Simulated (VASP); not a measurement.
# RbLuO2 (R-3m) in VASP: electric field gradients with PBEsol

Aim: the electric field gradients of RbLuO2 with PBEsol.

All numbers are computed with VASP 6.6.1; they aren't measurements. Logs are shortened: lines on timing, memory, paths and dates and some standing lists are left out, and cuts for length are marked.

**1. The cell of the first run**

The structure is trigonal, space group R-3m (No. 166). Conventional cell: a = 3.467 Å, b = 3.467 Å, c = 19.526 Å, α = 90.00°, β = 90.00°, γ = 120.00°. Within 3.9 Å of Rb (site symmetry -3m) lie 6 O at 2.94 Å and 6 Rb at 3.47 Å and 6 Lu at 3.82 Å. Within 3.0 Å of Lu (site symmetry -3m) lie 6 O at 2.28 Å. O (site symmetry 3m) has 3 Lu at 2.28 Å and 3 Rb at 2.94 Å and 3 O at 2.97 Å within 3.0 Å.

**2. Electric field gradients, PBEsol (volume scaled by 1.06)**

INCAR reads:

```
ALGO = Normal
EDIFF = 1E-8
ENCUT = 520
GGA = PS
ISIF = 2
ISMEAR = -1
LASPH = True
LCHARG = False
LEFG = True
LREAL = False
LWAVE = False
NBANDS = 31
NELM = 100
PREC = Accurate
SIGMA = 0.03
```

KPOINTS reads:

```
k-points
0
Gamma
  10 10 10
```

POSCAR reads:

```
RbLuO2
1.0
    1.7333425988      1.0007458160      6.5085251178
   -1.7333425988      1.0007458160      6.5085251178
    0.0000000000     -2.0014916320      6.5085251178
Rb Lu O
1 1 2
Direct
    0.0000000000      0.0000000000      0.0000000000
    0.5000000000      0.5000000000      0.5000000000
    0.2230000000      0.2230000000      0.2230000000
    0.7770000000      0.7770000000      0.7770000000
```

Potentials or basis: VASP PAW PBE potentials, release 64 (Rb_sv, Lu, O).

Started as:

```
$ cat potpaw_PBE.64/Rb_sv/POTCAR potpaw_PBE.64/Lu/POTCAR potpaw_PBE.64/O/POTCAR > POTCAR
$ mpirun -np 1 vasp_std > vasp.out
```

OUTCAR:

```text
EDIFF = 1E-8
   ENCUT = 520
   GGA = PS
   ISIF = 2
   ISMEAR = -1
   LASPH = True
   LREAL = False
   NELM = 100
   PREC = Accurate

 ion  position               nearest neighbor table
   1  0.000  0.000  0.000-   4 2.94   3 2.94   4 2.94   4 2.94   3 2.94   3 2.94   2 3.82   2 3.82
                             2 3.82   2 3.82   2 3.82   2 3.82
   2  0.500  0.500  0.500-   3 2.28   4 2.28   3 2.28   3 2.28   4 2.28   4 2.28   1 3.82   1 3.82
                             1 3.82   1 3.82   1 3.82   1 3.82
   3  0.223  0.223  0.223-   2 2.28   2 2.28   2 2.28   1 2.94   1 2.94   1 2.94
   4  0.777  0.777  0.777-   2 2.28   2 2.28   2 2.28   1 2.94   1 2.94   1 2.94

  LATTYP: Found a trigonal (rhomboedric) cell.
 ALAT       =     6.8093221368
 COS(alpha) =     0.8704041616

  Lattice vectors:

 A1 = (   1.7333425988,   1.0007458160,   6.5085251178)
 A2 = (  -1.7333425988,   1.0007458160,   6.5085251178)
 A3 = (   0.0000000000,  -2.0014916320,   6.5085251178)

Analysis of symmetry for initial positions (statically):
=====================================================================
 Subroutine PRICEL returns:
 Original cell was already a primitive cell.

 Routine SETGRP: Setting up the symmetry group for a
 trigonal (rhombohedral) supercell.

 Subroutine GETGRP returns: Found 12 space group operations
 (whereof 12 operations were pure point group operations)
 out of a pool of 12 trial point group operations.

The static configuration has the point symmetry D_3d.

Analysis of symmetry for dynamics (positions and initial velocities):
=====================================================================
 Subroutine PRICEL returns:
 Original cell was already a primitive cell.

 Routine SETGRP: Setting up the symmetry group for a
 trigonal (rhombohedral) supercell.

 Subroutine GETGRP returns: Found 12 space group operations
 (whereof 12 operations were pure point group operations)
 out of a pool of 12 trial point group operations.

The dynamic configuration has the point symmetry D_3d.

 Subroutine INISYM returns: Found 12 space group operations
 (whereof 12 operations are pure point group operations),
 and found     1 'primitive' translations

----------------------------------------------------------------------------------------

                                     Primitive cell

  volume of cell :      67.7395

  direct lattice vectors                    reciprocal lattice vectors
     1.733342599  1.000745816  6.508525118     0.288459997  0.166542457  0.051214880
    -1.733342599  1.000745816  6.508525118    -0.288459997  0.166542457  0.051214880
     0.000000000 -2.001491632  6.508525118     0.000000000 -0.333084913  0.051214880

  length of vectors
     6.809322137  6.809322137  6.809322137     0.336999293  0.336999293  0.336999293

  position of ions in fractional coordinates (direct lattice)
     0.000000000  0.000000000  0.000000000
     0.500000000  0.500000000  0.500000000
     0.223000000  0.223000000  0.223000000
     0.777000000  0.777000000  0.777000000

  ion indices of the primitive-cell ions
   primitive index   ion index
                 1           1
                 2           2
                 3           3
                 4           4

----------------------------------------------------------------------------------------

 KPOINTS: k-points

Automatic generation of k-mesh.
 Grid dimensions read from file:
 generate k-points for:   10   10   10

 Generating k-lattice:

  Cartesian coordinates                     Fractional coordinates (reciprocal lattice)
     0.028846000  0.016654246  0.005121488     0.100000000  0.000000000  0.000000000
    -0.028846000  0.016654246  0.005121488     0.000000000  0.100000000  0.000000000
     0.000000000 -0.033308491  0.005121488     0.000000000  0.000000000  0.100000000

  Length of vectors
     0.033699929  0.033699929  0.033699929

  Shift w.r.t. Gamma in fractional coordinates (k-lattice)
     0.000000000  0.000000000  0.000000000

 Subroutine IBZKPT returns following result:
 ===========================================

 Found    116 irreducible k-points:

 Following reciprocal coordinates:
            Coordinates               Weight
  0.000000  0.000000  0.000000      1.000000
  0.100000  0.000000 -0.000000      6.000000
  0.200000  0.000000 -0.000000      6.000000
  0.300000 -0.000000 -0.000000      6.000000
  0.400000  0.000000  0.000000      6.000000
  0.500000  0.000000 -0.000000      3.000000
[... 16 lines left out ...]
  0.300000  0.300000 -0.000000      6.000000
  0.400000  0.300000 -0.000000     12.000000
 [... further k-points ...]
   k-points           NKPTS =    116   k-points in BZ     NKDIM =    116   number of bands    NBANDS=     31
   number of dos      NEDOS =    301   number of ions     NIONS =      4
   total plane-waves  NPLWV = 157464
   dimension x,y,z NGX =    54 NGY =   54 NGZ =   54
   dimension x,y,z NGXF=   108 NGYF=  108 NGZF=  108
   ions per type =               1   1   2
   NGX,Y,Z   is equivalent  to a cutoff of  13.18, 13.18, 13.18 a.u.
   NGXF,Y,Z  is equivalent  to a cutoff of  26.37, 26.37, 26.37 a.u.
 SYSTEM =  unknown system
   PREC   = accura    normal or accurate (medium, high low for compatibility)
   ISTART =      0    job   : 0-new  1-cont  2-samecut
   ICHARG =      2    charge: 1-file 2-atom 10-const
   ISPIN  =      1    spin polarized calculation?
   LNONCOLLINEAR =      F non collinear calculations
   LSORBIT =      F    spin-orbit coupling
   LASPH  =      T    aspherical Exc in radial PAW
   ENCUT  =  520.0 eV  38.22 Ry    6.18 a.u.  12.66 12.66 12.66*2*pi/ulx,y,z
   NELM   =    100;   NELMIN=  2; NELMDL= -5     # of ELM steps
   EDIFF  = 0.1E-07   stopping-criterion for ELM
   LREAL  =      F    real-space projection
   EDIFFG = 0.1E-06   stopping-criterion for IOM
   NSW    =      0    number of steps for IOM
   IBRION =     -1    ionic relax: 0-MD 1-quasi-New 2-CG
   NFREE  =      0    steps in history (QN), initial steepest desc. (CG)
   ISIF   =      2    stress and relaxation
   ISYM   =      2    0-nonsym 1-usesym 2-fastsym
   POTIM  = 0.5000    time-step for ionic-motion
   TEBEG  =    0.0;   TEEND  =   0.0 temperature during run
   PSTRESS=    0.0 pullay stress
   NELECT =      46.0000    total number of electrons
   NUPDOWN=      -1.0000    fix difference up-down
   EMIN   =  10.00;   EMAX   =-10.00  energy-range for DOS
   EFERMI =   0.00;   METHOD = LEGACY
   ISMEAR =    -1;   SIGMA  =   0.03  broadening in eV -4-tet -1-fermi 0-gaus
   EFERMI_NEDOS =   21; number of points for ismear=-14 and -15
   IALGO  =     38    algorithm
   IMIX   =      4    mixing-type and parameters
     AMIX     =   0.40;   BMIX     =  1.00
     AMIX_MAG =   1.60;   BMIX_MAG =  1.00
  volume/ion in A,a.u.               =      16.93       114.28
  Fermi-wavevector in a.u.,A,eV,Ry     =   1.438954  2.719228 28.172050  2.070587
  Thomas-Fermi vector in A             =   2.557863
   LORBIT       =      0    0 simple, 1 ext, 2 COOP (PROOUT), +10 PAW based schemes
   GGA     = PS    functional components
   LHFCALC =     F    Hartree Fock is set to
   AEXX    =    0.0000 exact exchange contribution
   IVDW    =     0    specifies the selected vdW correction
   LEPSILON=     F    determine dielectric tensor
   LRPA    =     F    only Hartree local field effects (RPA)
 non-spin polarized calculation
  energy-cutoff  :      520.00
  volume of cell :       67.74
 maximum number of plane-waves:      1853
 NGX is ok and might be reduce to    54
   NGX = 25   NGY = 25   NGZ = 25

 number of electron      46.0000006 magnetization

 Free energy of the ion-electron system (eV)
  ---------------------------------------------------
  ext. energy  EPLUGINS =         0.00000000
  ---------------------------------------------------
  free energy    TOTEN  =       -27.29287995 eV

  energy without entropy =      -27.29287995  energy(sigma->0) =      -27.29287995

 E-fermi :   1.8655     XC(G=0): -10.5395

 val. band max:        1.1145438208   @ k =   0.0000   0.0000   0.0000
 cond. band min:       4.1482708787   @ k =   0.0000   0.0000   0.0000
 fundamental gap:      3.0337270579
 Fermi energy:         1.8654683645

 k-point     1 :       0.0000    0.0000    0.0000
  band No.  band energies     occupation
      1     -52.2077      2.00000
      2     -25.0125      2.00000
      3     -23.2500      2.00000
      4     -22.7199      2.00000
      5     -22.7199      2.00000
      6     -14.9841      2.00000
[... 23 lines left out ...]
     30       9.2471      0.00000
     31       9.2471      0.00000

 k-point     2 :       0.1000    0.0000   -0.0000
  band No.  band energies     occupation
      1     -52.2056      2.00000
      2     -24.9879      2.00000
      3     -23.2341      2.00000
      4     -22.7865      2.00000
      5     -22.7308      2.00000
      6     -14.8891      2.00000
[... 23 lines left out ...]
     30       9.5221      0.00000
     31       9.7428      0.00000

 k-point     3 :       0.2000    0.0000   -0.0000
  band No.  band energies     occupation
      1     -52.1999      2.00000
      2     -24.9228      2.00000
      3     -23.1931      2.00000
      4     -22.9526      2.00000
      5     -22.7589      2.00000
      6     -14.6577      2.00000
[... 23 lines left out ...]
     30       9.4848      0.00000
     31      10.3376      0.00000

 k-point     4 :       0.3000   -0.0000   -0.0000
  band No.  band energies     occupation
      1     -52.1929      2.00000
      2     -24.8401      2.00000
      3     -23.1780      2.00000
      4     -23.1093      2.00000
      5     -22.7935      2.00000
      6     -14.5118      2.00000
[... 635 lines left out ...]
     30       9.1510      0.00000
     31      11.4786      0.00000

 k-point    23 :       0.3000    0.3000   -0.0000
  band No.  band energies     occupation
      1     -52.1929      2.00000
      2     -24.8400      2.00000
      3     -23.1763      2.00000
      4     -23.1112      2.00000
      5     -22.7935      2.00000
      6     -14.5311      2.00000
[... 23 lines left out ...]
     30       9.6345      0.00000
     31      11.0386      0.00000

 k-point    24 :       0.4000    0.3000   -0.0000
  band No.  band energies     occupation
      1     -52.1890      2.00000
      2     -24.7924      2.00000
      3     -23.2347      2.00000
      4     -23.1013      2.00000
      5     -22.8424      2.00000
      6     -14.4784      2.00000
[... 23 lines left out ...]
     30       9.8198      0.00000
     31      11.2044      0.00000

 [... further k-points ...]
[... 5 lines left out ...]
  --------------------------------------------------------------------------------------
  -------------------------------------------------------------------------------------
  Total       -2.1242218     -2.1242218     -1.1018751     -0.0000000      0.0000000      0.0000000
  in kB      -50.2421736    -50.2421736    -26.0615917     -0.0000000      0.0000000      0.0000000
  external PRESSURE =     -42.1819796 kB  Pullay stress =       0.0000000 kB

 VOLUME and BASIS-vectors are now :
 -----------------------------------------------------------------------------
  energy-cutoff  :      520.00
  volume of cell :       67.74
      direct lattice vectors                 reciprocal lattice vectors
     1.733342599  1.000745816  6.508525118     0.288459997  0.166542457  0.051214880
    -1.733342599  1.000745816  6.508525118    -0.288459997  0.166542457  0.051214880
     0.000000000 -2.001491632  6.508525118     0.000000000 -0.333084913  0.051214880

 POSITION                                       TOTAL-FORCE (eV/Angst)
 -----------------------------------------------------------------------------------
      0.00000      0.00000      0.00000        -0.000000      0.000000     -0.000000
      0.00000      0.00000      9.76279         0.000000      0.000000     -0.000000
      0.00000      0.00000      4.35420        -0.000000     -0.000000      0.180493
      0.00000      0.00000     15.17137        -0.000000     -0.000000     -0.180493
 -----------------------------------------------------------------------------------
    total drift:                               -0.000000     -0.000000      0.000000

  FREE ENERGIE OF THE ION-ELECTRON SYSTEM (eV)
  ---------------------------------------------------
  free  energy   TOTEN  =       -27.2928799519 eV

  energy  without entropy=      -27.2928799519  energy(sigma->0) =      -27.29287995

 Electric field gradients (V/A^2)
---------------------------------------------------------------------
 ion       V_xx      V_yy      V_zz      V_xy      V_xz      V_yz
---------------------------------------------------------------------
   1      52.479    52.479  -104.958    -0.000     0.000     0.000
   2    -103.247  -103.247   206.494    -0.000     0.000    -0.000
   3       1.066     1.066    -2.131     0.000     0.000    -0.000
   4       1.066     1.066    -2.131    -0.000    -0.000    -0.000
---------------------------------------------------------------------

 Electric field gradients after diagonalization (V/A^2)
 (convention: |V_zz| > |V_xx| > |V_yy|)
----------------------------------------------------------------------
 ion       V_xx      V_yy      V_zz     asymmetry (V_yy - V_xx)/ V_zz
----------------------------------------------------------------------
   1      52.479    52.479  -104.958       0.000
   2    -103.247  -103.247   206.494       0.000
   3       1.066     1.066    -2.131       0.000
   4       1.066     1.066    -2.131       0.000
----------------------------------------------------------------------

           NMR quadrupolar parameters

 Cq : quadrupolar parameter    Cq=e*Q*V_zz/h
 eta: asymmetry parameters     (V_yy - V_xx)/ V_zz
 Q  : nuclear electric quadrupole moment in mb (millibarn)
----------------------------------------------------------------------
 ion       Cq(MHz)       eta       Q (mb)
----------------------------------------------------------------------
   1      -0.254       0.000       1.000
   2       0.499       0.000       1.000
   3      -0.005       0.000       1.000
   4      -0.005       0.000       1.000
----------------------------------------------------------------------
```

Wall time 39 min (1 thread of AMD EPYC, shared host); peak memory 0.56 GiB.

Results:

```yaml
Free_energy: -27.2929 eV
Pressure: -4.2 GPa
Largest_force: 0.180 eV/Å
Band_gap_on_the_k_mesh: 3.03 eV, direct
```

Forces in eV/Å, atoms in the order of the input:
```
Rb   0.000  0.000  0.000
Lu   0.000  0.000  0.000
O    0.000  0.000  0.180
O    0.000  0.000 -0.180
```

Stress tensor (GPa, compression positive):
```
-5.02  0.00  0.00
 0.00 -5.02  0.00
 0.00  0.00 -2.61
```

Electric field gradients, principal values (V/Å²):
```csv
atom,least,middle,greatest (by size)
1 Rb,52.479,52.479,-104.958
2 Lu,-103.247,-103.247,206.494
3 O,1.066,1.066,-2.131
4 O,1.066,1.066,-2.131
```

Caveat: without QUAD_EFG the Cq values of the log hold for a quadrupole moment of 1 mb, not for the nuclei; the PAW data sets were made with another functional, which shifts forces and pressure a little; spin-orbit coupling is left out, which moves the levels of the heavy elements.
